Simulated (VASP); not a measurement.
Write the native input for VASP 6.6.1 that does the following.

```yaml
Task: single point
Functional: PBE
Potentials_or_basis: VASP PAW PBE potentials, release 64 (Ca_sv, Al, Ge_d)
Cutoff: 520 eV
k_mesh: 2 × 2 × 2
Occupations: fermi-dirac, width 0.05 eV
Spin: no spin polarisation
Dipole_correction: no
Further_INCAR_settings: LREAL = Auto; ALGO = Fast; EDIFF = 1e-06; NBANDS = 96
```

The structure of Ca4Al8Ge7 (a cell with a defect) lies in POSCAR:

```
Ca4Al8Ge7
1.0
    8.2960531900      0.0000018400      0.0000000000
   -4.1480240000      7.1845943100      0.0000000000
    0.0000000000      0.0000000000      7.1287930000
Ca Al Ge
4 8 7
Direct
   -0.0028543724      0.0023869135      0.0016373038
   -0.0029511062      0.4930920039      0.0015350425
    0.5062823292      0.0023763441      0.0016458607
    0.5001195802      0.4992940346      0.0018999009
    0.1678870672      0.3332189109      0.6277815894
    0.3242611412      0.1476678233      0.3696261064
    0.1669238491      0.8327630531      0.6084562983
    0.3242638761      0.6752456985      0.3696139024
    0.6663282737      0.3332256034      0.6278334916
    0.8334095445      0.1659235602      0.3699372390
    0.6662624484      0.8314189384      0.6277679826
    0.8521178526      0.6752945570      0.3696329799
    0.1678600448      0.3332482793      0.2620231784
    0.3312244664      0.1614454958      0.7407594806
    0.3311881829      0.6683212974      0.7407659333
    0.6662722982      0.3332537191      0.2620631571
    0.8334555294      0.1658713652      0.7388633672
    0.6662936542      0.8315069044      0.2620310339
    0.8382180330      0.6683178271      0.7408113828
```

The input as run:

INCAR

```
  PREC = Accurate
  ENCUT = 520
  EDIFF = 1E-6
  ISMEAR = -1
  SIGMA = 0.05
  LREAL = Auto
  LASPH = T
  NELM = 100
  ALGO = Fast
  ISIF = 2
  LWAVE = F
  LCHARG = T
  GGA = PE
  LELF = T
  LVHAR = T
  NBANDS = 96
```

KPOINTS

```
regular mesh
0
Gamma
  2 2 2
```

Potentials or basis: VASP PAW PBE potentials, release 64 (Ca_sv, Al, Ge_d).

Command:

```bash
$ cat potpaw_PBE.64/Ca_sv/POTCAR potpaw_PBE.64/Al/POTCAR potpaw_PBE.64/Ge_d/POTCAR > POTCAR
$ mpirun -np 1 vasp_std > vasp.out
```

Results of the run:

```yaml
Pressure: 0.7 GPa
Largest_force: 0.016 eV/Å
Band_gap_on_the_k_mesh: none (metal or under the smearing width)
```

Caveat: the k mesh is coarse (spacing up to 0.44 Å⁻¹), so the values aren't converged.

It took 30 min on 1 thread of Intel(R) Xeon(R) 6975P-C (Granite Rapids), on a shared host, peak memory 0.6 GiB.
